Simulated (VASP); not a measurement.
**Li2O: the relaxed cell at several levels of theory**

Which functional gives which lattice for Li2O? The starting structure is a measured crystal structure from the Crystallography Open Database. The first relaxation on each setting starts from this cell expanded by 3 % in volume.

Main program and level: VASP 6.6.1; Kohn-Sham DFT with plane waves and PAW; PBEsol, LDA, PBE, PBEsol + D3(BJ), r2SCAN and r2SCAN + rVV10.

## Step 1: Set-up

Symmetry: Fm-3m, No. 225, cubic system. Conventional cell: a = 4.610 Å, b = 4.610 Å, c = 4.610 Å, α = 90.00°, β = 90.00°, γ = 90.00°. Nearest to O lie 8 Li at 2.00 Å. Nearest to Li lie 4 O at 2.00 Å. Farther neighbours and most contacts between anions are not listed.

## Step 2: Relaxation with PBEsol

PBEsol restores the gradient expansion of exchange and is tuned for the cells of solids. This run starts from the cell of an earlier relaxation, which isn't shown; the restart sets up the plane waves anew.

Input file INCAR:

```
SYSTEM = Li2O
PREC = Accurate
ENCUT = 650
EDIFF = 1E-06
NELM = 100
ISMEAR = 0
SIGMA = 0.03
LREAL = .FALSE.
ALGO = Normal
GGA = PS
NBANDS = 12
LORBIT = 11
LWAVE = .FALSE.
LCHARG = .FALSE.
KPAR = 4
IBRION = 2
NSW = 50
ISIF = 3
EDIFFG = -0.006
```

Input file POSCAR:

```
Li2O
1.0
    0.0000000000      2.2883781091      2.2883781091
    2.2883781091      0.0000000000      2.2883781091
    2.2883781091      2.2883781091      0.0000000000
O Li
1 2
Direct
    0.0000000000      0.0000000000      0.0000000000
    0.7500000000      0.7500000000      0.7500000000
    0.2500000000      0.2500000000      0.2500000000
```

Input file KPOINTS:

```
Automatic mesh
0
Gamma
8 8 8
0 0 0
```

PAW data sets: O and Li_sv (PBE family, release 64).

On the command line:

```bash
> mpirun -np 4 vasp_std
```

Log:

```text
[banner, memory and clock lines left out]
running    4 mpi-ranks, on    1 nodes
 distrk:  each k-point on    1 cores,    4 groups
 distr:  one band on    1 cores,    1 groups

 POSCAR found type information on POSCAR O Li
 POSCAR found :  2 types and       3 ions
|                                                                             |
|               ----> ADVICE to this user running VASP <----                  |
|                                                                             |
|     You enforced a specific xc type in the INCAR file but a different       |
|     [... a line on the potential file left out ...]
|     I HOPE YOU KNOW WHAT YOU ARE DOING!                                     |
|                                                                             |

 LDA part: xc-table for (Slater+PW92), standard interpolation
 POSCAR, INCAR and KPOINTS ok, starting setup
 FFT: planning ... GRIDC
 FFT: planning ... GRID_SOFT
 FFT: planning ... GRID
 WAVECAR not read
 entering main loop
       N       E                     dE             d eps       ncg     rms          rms(c)
DAV:   1     0.503255080651E+02    0.50326E+02   -0.66390E+03   696   0.124E+03
DAV:   2    -0.104000981938E+02   -0.60726E+02   -0.58073E+02   824   0.260E+02
DAV:   3    -0.163328255179E+02   -0.59327E+01   -0.58814E+01  1316   0.593E+01
DAV:   4    -0.163704731605E+02   -0.37648E-01   -0.37643E-01   824   0.651E+00
DAV:   5    -0.163707049103E+02   -0.23175E-03   -0.23175E-03   956   0.421E-01    0.701E+00
DAV:   6    -0.148062716596E+02    0.15644E+01   -0.76718E+00   716   0.155E+01    0.277E+00
DAV:   7    -0.147653364281E+02    0.40935E-01   -0.18472E-01   808   0.325E+00    0.146E+00
DAV:   8    -0.147542320198E+02    0.11104E-01   -0.64253E-02   720   0.263E+00    0.370E-01
DAV:   9    -0.147528629193E+02    0.13691E-02   -0.61852E-03   884   0.684E-01    0.108E-01
DAV:  10    -0.147531406951E+02   -0.27778E-03   -0.58817E-04   744   0.213E-01    0.486E-02
DAV:  11    -0.147531186373E+02    0.22058E-04   -0.43968E-05   832   0.791E-02    0.109E-02
DAV:  12    -0.147531187288E+02   -0.91559E-07   -0.46287E-06   928   0.247E-02
   1 F= -.14753119E+02 E0= -.14753119E+02  d E =-.147531E+02
 curvature:   0.00 expect dE= 0.000E+00 dE for cont linesearch  0.000E+00
 trial: gam= 0.00000 g(F)=  0.123E-48 g(S)=  0.112E-05 ort = 0.000E+00 (trialstep = 0.100E+01)
 search vector abs. value=  0.112E-05
 reached required accuracy - stopping structural energy minimisation
```

The job ended after 3.8 s (4 MPI ranks of Intel Xeon Platinum 8259CL at 2.50GHz (Skylake/Cascade Lake), shared host; peak memory 0.57 GiB; 13 s of CPU time).

The logs omit lines about the potential files and the build; timing stands in the text.

From OUTCAR (step 2):

```text
ion  position               nearest neighbor table
   1  0.000  0.000  0.000-   2 1.98   2 1.98   2 1.98   2 1.98   3 1.98   3 1.98   3 1.98   3 1.98

  LATTYP: Found a face centered cubic cell.
 ALAT       =     4.5767562182

 Subroutine GETGRP returns: Found 48 space group operations
 (whereof 48 operations were pure point group operations)

The static configuration has the point symmetry O_h .

 Found     29 irreducible k-points:

   k-points           NKPTS =     29   k-points in BZ     NKDIM =     29   number of bands    NBANDS=     12

   dimension x,y,z NGX =    28 NGY =   28 NGZ =   28
   dimension x,y,z NGXF=    56 NGYF=   56 NGZF=   56

   ENCUT  =  650.0 eV  47.77 Ry    6.91 a.u.   6.73  6.73  6.73*2*pi/ulx,y,z

   NELECT =      12.0000    total number of electrons

 k-points in reciprocal lattice and weights: Automatic mesh
   0.00000000  0.00000000  0.00000000       0.002
   0.12500000  0.00000000  0.00000000       0.016
   0.25000000  0.00000000  0.00000000       0.016
   0.37500000  0.00000000  0.00000000       0.016
   0.50000000  0.00000000  0.00000000       0.008
   0.12500000  0.12500000  0.00000000       0.012
   0.25000000  0.12500000  0.00000000       0.047
   0.37500000  0.12500000  0.00000000       0.047
   0.50000000  0.12500000  0.00000000       0.047
[...]
-0.37500000  0.50000000  0.12500000       0.023
  -0.25000000  0.50000000  0.25000000       0.012

 average (electrostatic) potential at core
       1 -70.8509       2 -59.9374       3 -59.9374

 E-fermi :   1.5691

 k-point     1 :       0.0000    0.0000    0.0000
  band No.  band energies     occupation
    ...
      2     -40.4674      2.00000
      3     -14.0259      2.00000
      4       1.3734      2.00000
      5       1.3734      2.00000
      6       1.3734      2.00000
      7       6.7414      0.00000
      8      13.3292      0.00000
      9      13.3292      0.00000
     10      13.3293      0.00000
     11      20.4915      0.00000
    ...

 k-point     2 :       0.1250    0.0000    0.0000
  band No.  band energies     occupation
    ...
      2     -40.4801      2.00000
      3     -13.9954      2.00000
      4       0.8425      2.00000
      5       1.2975      2.00000
      6       1.2975      2.00000
      7       7.1583      0.00000
      8      13.3710      0.00000
      9      13.5511      0.00000
     10      13.5512      0.00000
     11      19.1244      0.00000
    ...

 k-point     3 :       0.2500    0.0000    0.0000
  band No.  band energies     occupation
    ...
      2     -40.5160      2.00000
      3     -13.9177      2.00000
      4      -0.2388      2.00000
      5       1.1262      2.00000
      6       1.1262      2.00000
      7       8.1564      0.00000
      8      13.1956      0.00000
      9      13.8128      0.00000
     10      13.8129      0.00000
     11      18.2719      0.00000
    ...

  Total        0.0048201      0.0048201      0.0048201      0.0000000     -0.0000000      0.0000000
  in kB        0.3222207      0.3222207      0.3222207      0.0000000     -0.0000000      0.0000000
  external PRESSURE =       0.3222207 kB  Pullay stress =       0.0000000 kB

  energy-cutoff  :      650.00
  volume of cell :       23.97
      direct lattice vectors                 reciprocal lattice vectors
     0.000000000  2.288378109  2.288378109    -0.218495361  0.218495361  0.218495361
     2.288378109  0.000000000  2.288378109     0.218495361 -0.218495361  0.218495361
     2.288378109  2.288378109  0.000000000     0.218495361  0.218495361 -0.218495361

 POSITION                                       TOTAL-FORCE (eV/Angst)
 -----------------------------------------------------------------------------------
      0.00000      0.00000      0.00000        -0.000000     -0.000000     -0.000000
      3.43257      3.43257      3.43257         0.000000     -0.000000      0.000000
      1.14419      1.14419      1.14419         0.000000      0.000000      0.000000
 -----------------------------------------------------------------------------------
    total drift:                                0.000000      0.000000      0.000000

  FREE ENERGIE OF THE ION-ELECTRON SYSTEM (eV)
  ---------------------------------------------------
  free  energy   TOTEN  =       -14.7531187288 eV

  energy  without entropy=      -14.7531187288  energy(sigma->0) =      -14.75311873

 reached required accuracy - stopping structural energy minimisation

 total charge
# of ion       s       p       d       tot
------------------------------------------
    1        1.526   3.496   0.000   5.022
    2        2.038   0.100   0.000   2.138
    3        2.038   0.100   0.000   2.138
--------------------------------------------------
tot          5.602   3.695   0.000   9.297

[... 3 further parts left out ...]
```

The PAW data sets were made with PBE, which is usual practice but a small mismatch for other functionals. The run keeps the 48 symmetry operations of its start, so it cannot find a distortion of lower symmetry.

With PBEsol the relaxed cell holds 7.989 Å³ an atom, -2.15 % against the measured cell, with a = 4.577 Å.

## Step 3: Relaxation with LDA

LDA, the lowest rung, knows the local density alone. This run starts from the cell of an earlier relaxation, which isn't shown; the restart sets up the plane waves anew.

INCAR: that of step 2 with these lines changed.

```diff
@@ -9,3 +9,3 @@
 ALGO = Normal
-GGA = PS
+GGA = CA
 NBANDS = 12
```

Input file POSCAR:

```
Li2O
1.0
    0.0000000000      2.2425136092      2.2425136092
    2.2425136092      0.0000000000      2.2425136092
    2.2425136092      2.2425136092      0.0000000000
O Li
1 2
Direct
    0.0000000000      0.0000000000      0.0000000000
    0.7500000000      0.7500000000      0.7500000000
    0.2500000000      0.2500000000      0.2500000000
```

KPOINTS is that of step 2.

PAW data sets: O and Li_sv (LDA family, release 64).

On the command line:

```bash
> mpirun -np 4 vasp_std
```

Log:

```text
[banner, memory and clock lines left out]
running    4 mpi-ranks, on    1 nodes
[...]
LDA part: xc-table for (Slater(with rela. corr.)+CA(PZ))
 , standard interpolation
 POSCAR, INCAR and KPOINTS ok, starting setup
[...]
entering main loop
       N       E                     dE             d eps       ncg     rms          rms(c)
DAV:   1     0.487865379051E+02    0.48787E+02   -0.69386E+03   696   0.128E+03
DAV:   2    -0.119970972848E+02   -0.60784E+02   -0.57626E+02   832   0.255E+02
DAV:   3    -0.174730216107E+02   -0.54759E+01   -0.54291E+01  1284   0.567E+01
DAV:   4    -0.175073571084E+02   -0.34335E-01   -0.34330E-01   804   0.634E+00
[...]
DAV:  10    -0.157544696223E+02   -0.97312E-04   -0.27631E-04   828   0.153E-01    0.371E-02
DAV:  11    -0.157544523097E+02    0.17313E-04   -0.26615E-05   780   0.610E-02    0.820E-03
DAV:  12    -0.157544520353E+02    0.27441E-06   -0.29327E-06   792   0.194E-02
   1 F= -.15754452E+02 E0= -.15754452E+02  d E =-.157545E+02
[...]
reached required accuracy - stopping structural energy minimisation
```

Run time: 3.2 s. Hardware: 4 MPI ranks; peak memory 0.51 GiB.

OUTCAR, selected parts (step 3):

```text
  Total        0.0017353      0.0017353      0.0017353      0.0000000      0.0000000     -0.0000000
  in kB        0.1232646      0.1232646      0.1232646      0.0000000      0.0000000     -0.0000000
  external PRESSURE =       0.1232646 kB  Pullay stress =       0.0000000 kB

 POSITION                                       TOTAL-FORCE (eV/Angst)
 -----------------------------------------------------------------------------------
      0.00000      0.00000      0.00000        -0.000000      0.000000      0.000000
      3.36377      3.36377      3.36377        -0.000000     -0.000000     -0.000000
      1.12126      1.12126      1.12126         0.000000      0.000000      0.000000
 -----------------------------------------------------------------------------------
    total drift:                                0.000000      0.000000      0.000000

  FREE ENERGIE OF THE ION-ELECTRON SYSTEM (eV)
  ---------------------------------------------------
  free  energy   TOTEN  =       -15.7544520353 eV

  energy  without entropy=      -15.7544520353  energy(sigma->0) =      -15.75445204

[... 2 parts as in an earlier step ...]

[... 2 further parts left out ...]
[key lines of the parts left out:]
E-fermi :   1.8083
```

With LDA the relaxed cell holds 7.518 Å³ an atom, -7.91 % against the measured cell, with a = 4.485 Å. That is -5.89 % from PBEsol.

## Step 4: Relaxation with PBE

PBE, the usual starting point, adds the gradient of the density. This run starts from the cell of an earlier relaxation, which isn't shown; the restart sets up the plane waves anew.

INCAR: that of step 3 with these lines changed.

```diff
@@ -9,3 +9,3 @@
 ALGO = Normal
-GGA = CA
+GGA = PE
 NBANDS = 12
```

Input file POSCAR:

```
Li2O
1.0
    0.0000000000      2.3079380774      2.3079380774
    2.3079380774      0.0000000000      2.3079380774
    2.3079380774      2.3079380774      0.0000000000
O Li
1 2
Direct
    0.0000000000      0.0000000000      0.0000000000
    0.7500000000      0.7500000000      0.7500000000
    0.2500000000      0.2500000000      0.2500000000
```

KPOINTS is that of step 3.

The projector-augmented-wave data sets are O and Li_sv (PBE family, release 64).

On the command line:

```bash
> mpirun -np 4 vasp_std
```

Log:

```text
[banner, memory and clock lines left out]
running    4 mpi-ranks, on    1 nodes
[...]
LDA part: xc-table for (Slater+PW92), standard interpolation
 POSCAR, INCAR and KPOINTS ok, starting setup
[...]
entering main loop
       N       E                     dE             d eps       ncg     rms          rms(c)
DAV:   1     0.475957224955E+02    0.47596E+02   -0.67493E+03   696   0.125E+03
DAV:   2    -0.105638212391E+02   -0.58160E+02   -0.55665E+02   820   0.252E+02
DAV:   3    -0.160945221228E+02   -0.55307E+01   -0.54874E+01  1316   0.554E+01
DAV:   4    -0.161286156425E+02   -0.34094E-01   -0.34090E-01   824   0.620E+00
[...]
DAV:  11    -0.143525593081E+02    0.14115E-04   -0.35739E-05   936   0.671E-02    0.119E-02
DAV:  12    -0.143525620381E+02   -0.27300E-05   -0.64057E-06   820   0.240E-02    0.556E-03
DAV:  13    -0.143525617152E+02    0.32290E-06   -0.18272E-06   768   0.124E-02
   1 F= -.14352562E+02 E0= -.14352562E+02  d E =-.143526E+02
[...]
reached required accuracy - stopping structural energy minimisation
```

The job ended after 4.2 s (4 MPI ranks; peak memory 0.56 GiB).

OUTCAR, selected parts (step 4):

```text
  Total        0.0035643      0.0035643      0.0035643      0.0000000      0.0000000     -0.0000000
  in kB        0.2322661      0.2322661      0.2322661      0.0000000      0.0000000     -0.0000000
  external PRESSURE =       0.2322661 kB  Pullay stress =       0.0000000 kB

 POSITION                                       TOTAL-FORCE (eV/Angst)
 -----------------------------------------------------------------------------------
      0.00000      0.00000      0.00000         0.000000     -0.000000     -0.000000
      3.46191      3.46191      3.46191         0.000000      0.000000      0.000000
      1.15397      1.15397      1.15397        -0.000000     -0.000000     -0.000000
 -----------------------------------------------------------------------------------
    total drift:                                0.000000      0.000000      0.000000

  FREE ENERGIE OF THE ION-ELECTRON SYSTEM (eV)
  ---------------------------------------------------
  free  energy   TOTEN  =       -14.3525617152 eV

  energy  without entropy=      -14.3525617152  energy(sigma->0) =      -14.35256172

[... 2 parts as in an earlier step ...]

[... 2 further parts left out ...]
[key lines of the parts left out:]
E-fermi :   1.5809
```

With PBE the relaxed cell holds 8.196 Å³ an atom, +0.38 % against the measured cell, with a = 4.616 Å. That is +2.59 % from PBEsol.

## Step 5: Relaxation with PBEsol + D3(BJ)

D3 with Becke-Johnson damping keeps a finite attraction at short range. This run starts from the cell of an earlier relaxation, which isn't shown; the restart sets up the plane waves anew.

INCAR: that of step 4 with these lines changed.

```diff
@@ -9,3 +9,4 @@
 ALGO = Normal
-GGA = PE
+GGA = PS
+IVDW = 12
 NBANDS = 12
```

Input file POSCAR:

```
Li2O
1.0
    0.0000000000      2.2478391738      2.2478391738
    2.2478391738      0.0000000000      2.2478391738
    2.2478391738      2.2478391738      0.0000000000
O Li
1 2
Direct
    0.0000000000      0.0000000000      0.0000000000
    0.7500000000      0.7500000000      0.7500000000
    0.2500000000      0.2500000000      0.2500000000
```

KPOINTS is that of step 4.

On the command line:

```bash
> mpirun -np 4 vasp_std
```

Log:

```text
[banner, memory and clock lines left out]
running    4 mpi-ranks, on    1 nodes
[...]
[... a notice as in an earlier step ...]

 LDA part: xc-table for (Slater+PW92), standard interpolation
 POSCAR, INCAR and KPOINTS ok, starting setup
[...]
entering main loop
       N       E                     dE             d eps       ncg     rms          rms(c)
DAV:   1     0.506168542177E+02    0.50617E+02   -0.65837E+03   704   0.127E+03
DAV:   2    -0.110744275475E+02   -0.61691E+02   -0.58388E+02   828   0.256E+02
DAV:   3    -0.163138141734E+02   -0.52394E+01   -0.52000E+01  1288   0.560E+01
DAV:   4    -0.163574225825E+02   -0.43608E-01   -0.43598E-01   788   0.657E+00
[...]
DAV:  10    -0.147278401002E+02   -0.27082E-03   -0.61659E-04   728   0.222E-01    0.408E-02
DAV:  11    -0.147278253174E+02    0.14783E-04   -0.34992E-05   868   0.720E-02    0.973E-03
DAV:  12    -0.147278253023E+02    0.15048E-07   -0.42061E-06   844   0.232E-02
   1 F= -.15446443E+02 E0= -.15446443E+02  d E =-.154464E+02
[...]
reached required accuracy - stopping structural energy minimisation
```

Run time: 3.8 s. Hardware: 4 MPI ranks; peak memory 0.62 GiB; 13 s of CPU time.

Parts of OUTCAR (step 5):

```text
 Edisp (eV)   -0.71862

  Total      -0.00389    -0.00389    -0.00389     0.00000     0.00000    -0.00000
  in kB      -0.27415    -0.27415    -0.27415     0.00000     0.00000    -0.00000
  external pressure =       -0.27 kB  Pullay stress =        0.00 kB

 POSITION                                       TOTAL-FORCE (eV/Angst)
 -----------------------------------------------------------------------------------
      0.00000      0.00000      0.00000        -0.000000      0.000000     -0.000000
      3.37176      3.37176      3.37176         0.000000     -0.000000      0.000000
      1.12392      1.12392      1.12392        -0.000000      0.000000     -0.000000
 -----------------------------------------------------------------------------------
    total drift:                                0.000000      0.000000      0.000000

  FREE ENERGIE OF THE ION-ELECTRON SYSTEM (eV)
  ---------------------------------------------------
  free  energy   TOTEN  =       -15.4464431291 eV

  energy  without entropy=      -15.4464431291  energy(sigma->0) =      -15.44644313

[... 2 parts as in an earlier step ...]

[... 2 further parts left out ...]
[key lines of the parts left out:]
E-fermi :   1.9630
```

With PBEsol + D3(BJ) the relaxed cell holds 7.572 Å³ an atom, -7.26 % against the measured cell, with a = 4.496 Å. That is -5.22 % from PBEsol.

[end of part 1 of 2]

[Lines on the potential files, build, host, timing and source positions are cut from VASP's logs without a mark.]

[Logs are printed without paths, hosts, clocks, repeated set-up lines and the standing remarks that a program may print on its own settings, such as how far it seeks lower states.]

[Hosts, paths, dates, database ids (printed as entryN), source tags and the programs' standing remarks are cut or masked in the printed files.]
